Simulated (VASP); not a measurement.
# SrMg (Fm-3m) in VASP: a series of runs

Runs on SrMg. Level: PBEsol. Tasks: single point.

Everything below comes from runs of VASP 6.6.1. Logs are shortened: lines on timing, memory, paths and dates and some standing lists are left out, and cuts for length are marked.

**1. The cell of the first run**

Symmetry: Fm-3m, No. 225, cubic system. Conventional cell: a = 6.880 Å, b = 6.880 Å, c = 6.880 Å, α = 90.00°, β = 90.00°, γ = 90.00°. Sr (site symmetry m-3m) has 6 Mg at 3.44 Å within 4.5 Å. Mg (site symmetry m-3m) has 6 Sr at 3.44 Å within 4.5 Å.

**2. Single point, PBEsol**

INCAR

```
SYSTEM = SrMg
  PREC = Accurate
  ENCUT = 520
  EDIFF = 1E-7
  ISMEAR = -1
  SIGMA = 0.05
  LREAL = .FALSE.
  LASPH = .TRUE.
  NELM = 60
  ALGO = Normal
  ISIF = 2
  LWAVE = .FALSE.
  LCHARG = .TRUE.
  GGA = PS
  LELF = .TRUE.
  LVHAR = .TRUE.
  NBANDS = 13
```

KPOINTS

```
Automatic mesh
0
G
  6 6 6
  0 0 0
```

POSCAR

```
SrMg
1.0
    0.0000000000      3.4401749799      3.4401749799
    3.4401749799      0.0000000000      3.4401749799
    3.4401749799      3.4401749799      0.0000000000
Sr Mg
1 1
Direct
    0.5000000000      0.5000000000      0.5000000000
    0.0000000000      0.0000000000      0.0000000000
```

Potentials or basis: VASP PAW PBE potentials, release 64 (Sr_sv, Mg).

Launch:

```
$ cat potpaw_PBE.64/Sr_sv/POTCAR potpaw_PBE.64/Mg/POTCAR > POTCAR
$ mpirun -np 1 vasp_std > vasp.out
```

OUTCAR:

```text
SYSTEM = SrMg
   PREC = Accurate
   ENCUT = 520
   EDIFF = 1E-7
   ISMEAR = -1
   LREAL = .FALSE.
   LASPH = .TRUE.
   NELM = 60
   ISIF = 2
   GGA = PS

 ion  position               nearest neighbor table
   1  0.500  0.500  0.500-   2 3.44   2 3.44   2 3.44   2 3.44   2 3.44   2 3.44
   2  0.000  0.000  0.000-   1 3.44   1 3.44   1 3.44   1 3.44   1 3.44   1 3.44

  LATTYP: Found a face centered cubic cell.
 ALAT       =     6.8803499598

  Lattice vectors:

 A1 = (   0.0000000000,   3.4401749799,   3.4401749799)
 A2 = (   3.4401749799,   0.0000000000,   3.4401749799)
 A3 = (   3.4401749799,   3.4401749799,   0.0000000000)

Analysis of symmetry for initial positions (statically):
=====================================================================
 Subroutine PRICEL returns:
 Original cell was already a primitive cell.

 Routine SETGRP: Setting up the symmetry group for a
 face centered cubic supercell.

 Subroutine GETGRP returns: Found 48 space group operations
 (whereof 48 operations were pure point group operations)
 out of a pool of 48 trial point group operations.

The static configuration has the point symmetry O_h .

Analysis of symmetry for dynamics (positions and initial velocities):
=====================================================================
 Subroutine PRICEL returns:
 Original cell was already a primitive cell.

 Routine SETGRP: Setting up the symmetry group for a
 face centered cubic supercell.

 Subroutine GETGRP returns: Found 48 space group operations
 (whereof 48 operations were pure point group operations)
 out of a pool of 48 trial point group operations.

The dynamic configuration has the point symmetry O_h .

 Subroutine INISYM returns: Found 48 space group operations
 (whereof 48 operations are pure point group operations),
 and found     1 'primitive' translations

----------------------------------------------------------------------------------------

                                     Primitive cell

  volume of cell :      81.4276

  direct lattice vectors                    reciprocal lattice vectors
     0.000000000  3.440174980  3.440174980    -0.145341444  0.145341444  0.145341444
     3.440174980  0.000000000  3.440174980     0.145341444 -0.145341444  0.145341444
     3.440174980  3.440174980  0.000000000     0.145341444  0.145341444 -0.145341444

  length of vectors
     4.865142114  4.865142114  4.865142114     0.251738766  0.251738766  0.251738766

  position of ions in fractional coordinates (direct lattice)
     0.500000000  0.500000000  0.500000000
     0.000000000  0.000000000  0.000000000

  ion indices of the primitive-cell ions
   primitive index   ion index
                 1           1
                 2           2

----------------------------------------------------------------------------------------

 KPOINTS: Automatic mesh

Automatic generation of k-mesh.
 Grid dimensions read from file:
 generate k-points for:    6    6    6

 Generating k-lattice:

  Cartesian coordinates                     Fractional coordinates (reciprocal lattice)
    -0.024223574  0.024223574  0.024223574     0.166666667  0.000000000  0.000000000
     0.024223574 -0.024223574  0.024223574     0.000000000  0.166666667  0.000000000
     0.024223574  0.024223574 -0.024223574     0.000000000  0.000000000  0.166666667

  Length of vectors
     0.041956461  0.041956461  0.041956461

  Shift w.r.t. Gamma in fractional coordinates (k-lattice)
     0.000000000  0.000000000  0.000000000

 Subroutine IBZKPT returns following result:
 ===========================================

 Found     16 irreducible k-points:

 Following reciprocal coordinates:
            Coordinates               Weight
  0.000000  0.000000  0.000000      1.000000
  0.166667  0.000000  0.000000      8.000000
  0.333333  0.000000  0.000000      8.000000
  0.500000  0.000000  0.000000      4.000000
  0.166667  0.166667  0.000000      6.000000
  0.333333  0.166667  0.000000     24.000000
[... 8 lines left out ...]
 -0.333333  0.333333  0.166667     24.000000
 -0.333333  0.500000  0.166667     12.000000
   k-points           NKPTS =     16   k-points in BZ     NKDIM =     16   number of bands    NBANDS=     13
   number of dos      NEDOS =    301   number of ions     NIONS =      2
   total plane-waves  NPLWV =  46656
   dimension x,y,z NGX =    36 NGY =   36 NGZ =   36
   dimension x,y,z NGXF=    72 NGYF=   72 NGZF=   72
   ions per type =               1   1
   NGX,Y,Z   is equivalent  to a cutoff of  12.30, 12.30, 12.30 a.u.
   NGXF,Y,Z  is equivalent  to a cutoff of  24.60, 24.60, 24.60 a.u.
 SYSTEM =  SrMg
   PREC   = accura    normal or accurate (medium, high low for compatibility)
   ISTART =      0    job   : 0-new  1-cont  2-samecut
   ICHARG =      2    charge: 1-file 2-atom 10-const
   ISPIN  =      1    spin polarized calculation?
   LNONCOLLINEAR =      F non collinear calculations
   LSORBIT =      F    spin-orbit coupling
   LASPH  =      T    aspherical Exc in radial PAW
   ENCUT  =  520.0 eV  38.22 Ry    6.18 a.u.   9.05  9.05  9.05*2*pi/ulx,y,z
   NELM   =     60;   NELMIN=  2; NELMDL= -5     # of ELM steps
   EDIFF  = 0.1E-06   stopping-criterion for ELM
   LREAL  =      F    real-space projection
   EDIFFG = 0.1E-05   stopping-criterion for IOM
   NSW    =      0    number of steps for IOM
   IBRION =     -1    ionic relax: 0-MD 1-quasi-New 2-CG
   NFREE  =      0    steps in history (QN), initial steepest desc. (CG)
   ISIF   =      2    stress and relaxation
   ISYM   =      2    0-nonsym 1-usesym 2-fastsym
   POTIM  = 0.5000    time-step for ionic-motion
   TEBEG  =    0.0;   TEEND  =   0.0 temperature during run
   PSTRESS=    0.0 pullay stress
   NELECT =      12.0000    total number of electrons
   NUPDOWN=      -1.0000    fix difference up-down
   EMIN   =  10.00;   EMAX   =-10.00  energy-range for DOS
   EFERMI =   0.00;   METHOD = LEGACY
   ISMEAR =    -1;   SIGMA  =   0.05  broadening in eV -4-tet -1-fermi 0-gaus
   EFERMI_NEDOS =   21; number of points for ismear=-14 and -15
   IALGO  =     38    algorithm
   IMIX   =      4    mixing-type and parameters
     AMIX     =   0.40;   BMIX     =  1.00
     AMIX_MAG =   1.60;   BMIX_MAG =  1.00
  volume/ion in A,a.u.               =      40.71       274.75
  Fermi-wavevector in a.u.,A,eV,Ry     =   0.864725  1.634093 10.173749  0.747749
  Thomas-Fermi vector in A             =   1.982864
   LORBIT       =      0    0 simple, 1 ext, 2 COOP (PROOUT), +10 PAW based schemes
   GGA     = PS    functional components
   LHFCALC =     F    Hartree Fock is set to
   AEXX    =    0.0000 exact exchange contribution
   IVDW    =     0    specifies the selected vdW correction
   LEPSILON=     F    determine dielectric tensor
   LRPA    =     F    only Hartree local field effects (RPA)
 non-spin polarized calculation
  energy-cutoff  :      520.00
  volume of cell :       81.43
 maximum number of plane-waves:      2210
   NGX = 19   NGY = 19   NGZ = 19

 number of electron      12.0000000 magnetization

 Free energy of the ion-electron system (eV)
  ---------------------------------------------------
  ext. energy  EPLUGINS =         0.00000000
  ---------------------------------------------------
  free energy    TOTEN  =        -3.07812396 eV

  energy without entropy =       -3.05526431  energy(sigma->0) =       -3.06669414

 E-fermi :   1.3992     XC(G=0):  -7.6493

 val. band max:        1.3330499568   @ k =  -0.3333   0.3333   0.1667
 cond. band min:       1.4717313614   @ k =   0.3333   0.1667   0.0000
 fundamental gap:      0.1386814046
 Fermi energy:         1.3991863382

 k-point     1 :       0.0000    0.0000    0.0000
  band No.  band energies     occupation
      1     -34.7846      2.00000
      2     -16.7818      2.00000
      3     -16.7817      2.00000
      4     -16.7817      2.00000
      5      -3.1706      2.00000
      6       3.3153      0.00000
      7       3.3153      0.00000
      8       3.3153      0.00000
      9       4.0410      0.00000
     10       4.0410      0.00000
     11       5.3027      0.00000
     12       5.3027      0.00000
     13       5.3027      0.00000

 k-point     2 :       0.1667    0.0000    0.0000
  band No.  band energies     occupation
      1     -34.7840      2.00000
      2     -16.7965      2.00000
      3     -16.7838      2.00000
      4     -16.7838      2.00000
      5      -2.8651      2.00000
      6       2.4711      0.00000
      7       3.1468      0.00000
      8       3.1468      0.00000
      9       3.8349      0.00000
     10       3.8349      0.00000
     11       4.9663      0.00000
     12       6.2753      0.00000
     13       6.2753      0.00000

 k-point     3 :       0.3333    0.0000    0.0000
  band No.  band energies     occupation
      1     -34.7829      2.00000
      2     -16.8257      2.00000
      3     -16.7878      2.00000
      4     -16.7878      2.00000
      5      -1.9994      2.00000
      6       0.9040      1.99990
      7       2.5654      0.00000
      8       2.5654      0.00000
      9       4.5407      0.00000
     10       4.5407      0.00000
     11       4.8231      0.00000
     12       6.7742      0.00000
     13       7.2736      0.00000

 k-point     4 :       0.5000    0.0000    0.0000
  band No.  band energies     occupation
      1     -34.7823      2.00000
      2     -16.8401      2.00000
      3     -16.7898      2.00000
      4     -16.7898      2.00000
      5      -0.8814      2.00000
      6      -0.4722      2.00000
      7       2.3405      0.00000
      8       2.3405      0.00000
      9       5.2903      0.00000
     10       5.3214      0.00000
     11       5.3214      0.00000
     12       5.5226      0.00000
     13       6.6118      0.00000

 k-point     5 :       0.1667    0.1667    0.0000
  band No.  band energies     occupation
      1     -34.7839      2.00000
      2     -16.7958      2.00000
      3     -16.7871      2.00000
      4     -16.7871      2.00000
      5      -2.7708      2.00000
      6       2.6519      0.00000
      7       2.7935      0.00000
      8       3.1694      0.00000
      9       3.1694      0.00000
     10       4.2170      0.00000
     11       5.8703      0.00000
     12       5.8703      0.00000
     13       5.9831      0.00000
[... 129 lines left out ...]
 k-point    14 :       0.5000    0.3333    0.1667
  band No.  band energies     occupation
      1     -34.7822      2.00000
      2     -16.8246      2.00000
      3     -16.8051      2.00000
      4     -16.7948      2.00000
      5      -1.3998      2.00000
      6       0.9837      1.99951
      7       1.5177      0.17084
      8       2.4670      0.00000
      9       4.0738      0.00000
     10       4.7695      0.00000
     11       5.3818      0.00000
     12       6.1038      0.00000
     13       6.9568      0.00000

 k-point    15 :      -0.3333    0.3333    0.1667
  band No.  band energies     occupation
      1     -34.7818      2.00000
      2     -16.8265      2.00000
      3     -16.8117      2.00000
      4     -16.7982      2.00000
      5      -0.7229      2.00000
      6       0.3684      2.00000
      7       1.3330      1.57927
      8       2.2080      0.00000
      9       4.1718      0.00000
     10       4.9247      0.00000
     11       5.3379      0.00000
     12       6.1487      0.00000
     13       6.4876      0.00000

 k-point    16 :      -0.3333    0.5000    0.1667
  band No.  band energies     occupation
      1     -34.7816      2.00000
      2     -16.8268      2.00000
      3     -16.8110      2.00000
      4     -16.8039      2.00000
      5      -0.7693      2.00000
      6       0.8782      1.99994
      7       1.3298      1.60042
      8       1.8690      0.00017
      9       4.1832      0.00000
     10       4.5757      0.00000
     11       5.4332      0.00000
     12       5.8009      0.00000
     13       6.0687      0.00000

------------------------ aborting loop because EDIFF is reached ----------------------------------------

  FORCE on cell =-STRESS in cart. coord.  units (eV):
  Direction    XX          YY          ZZ          XY          YZ          ZX
  --------------------------------------------------------------------------------------
  -------------------------------------------------------------------------------------
  Total        0.1271307      0.1271307      0.1271307     -0.0000000     -0.0000000      0.0000000
  in kB        2.5014364      2.5014364      2.5014364     -0.0000000     -0.0000000      0.0000000
  external PRESSURE =       2.5014364 kB  Pullay stress =       0.0000000 kB

 VOLUME and BASIS-vectors are now :
 -----------------------------------------------------------------------------
  energy-cutoff  :      520.00
  volume of cell :       81.43
      direct lattice vectors                 reciprocal lattice vectors
     0.000000000  3.440174980  3.440174980    -0.145341444  0.145341444  0.145341444
     3.440174980  0.000000000  3.440174980     0.145341444 -0.145341444  0.145341444
     3.440174980  3.440174980  0.000000000     0.145341444  0.145341444 -0.145341444

 POSITION                                       TOTAL-FORCE (eV/Angst)
 -----------------------------------------------------------------------------------
      3.44017      3.44017      3.44017         0.000000     -0.000000      0.000000
      0.00000      0.00000      0.00000        -0.000000      0.000000     -0.000000
 -----------------------------------------------------------------------------------
    total drift:                                0.000000      0.000000      0.000000

  FREE ENERGIE OF THE ION-ELECTRON SYSTEM (eV)
  ---------------------------------------------------
  free  energy   TOTEN  =        -3.0781239647 eV

  energy  without entropy=       -3.0552643074  energy(sigma->0) =       -3.06669414
```

Wall time 25 s (1 thread of AMD EPYC 7R13, shared host); peak memory 0.18 GiB.

What came out:

```
Free energy            : -3.0781 eV
Pressure               : 0.3 GPa
Band gap on the k mesh : zero (band 6 reaches 3.32 eV, above the bottom of band 7 at 1.03 eV)
```

Caveat: the PAW data sets were made with another functional, which shifts forces and pressure a little.

**3. Single point, PBEsol**

This run uses another cell than the first one, of 42.00 Å³/atom, 1.032 times its volume.

INCAR

```
SYSTEM = SrMg
PREC = Accurate ; ENCUT = 520
EDIFF = 1E-6 ; ISMEAR = -1
SIGMA = 0.05 ; LREAL = .FALSE.
LASPH = .TRUE. ; NELM = 60
ALGO = Normal ; ISIF = 2
LWAVE = .FALSE. ; LCHARG = .FALSE.
GGA = PS ; NBANDS = 13
```

KPOINTS is that of step 2.

POSCAR

```
SrMg
1.0
    0.0000000000      3.4760127151      3.4760127151
    3.4760127151      0.0000000000      3.4760127151
    3.4760127151      3.4760127151      0.0000000000
Sr Mg
1 1
Direct
    0.5000000000      0.5000000000      0.5000000000
    0.0000000000      0.0000000000      0.0000000000
```

Potentials or basis: VASP PAW PBE potentials, release 64 (Sr_sv, Mg).

Launch:

```
$ cat potpaw_PBE.64/Sr_sv/POTCAR potpaw_PBE.64/Mg/POTCAR > POTCAR
$ mpirun -np 1 vasp_std > vasp.out
```

Wall time 42 s (1 thread of AMD EPYC 7R13, shared host); peak memory 0.2 GiB.

Results (log left out):

* Free energy: -3.0780 eV
* Pressure: -0.3 GPa
* Band gap on the k mesh: zero (band 6 reaches 3.20 eV, above the bottom of band 7 at 0.93 eV)

Levels at points of the mesh, in eV from the Fermi level:
```tsv
k point	band 4	band 5	band 6	band 7	band 8	band 9
(0.00, 0.00, 0.00)	-18.26	-4.51	1.90	1.90	1.90	2.60
(0.50, 0.00, 0.00)	-18.26	-2.29	-1.84	0.93	0.93	3.78
(0.50, 0.50, 0.00)	-18.28	-2.42	-0.67	0.45	1.78	1.78
```

Caveat: the PAW data sets were made with another functional, which shifts forces and pressure a little.
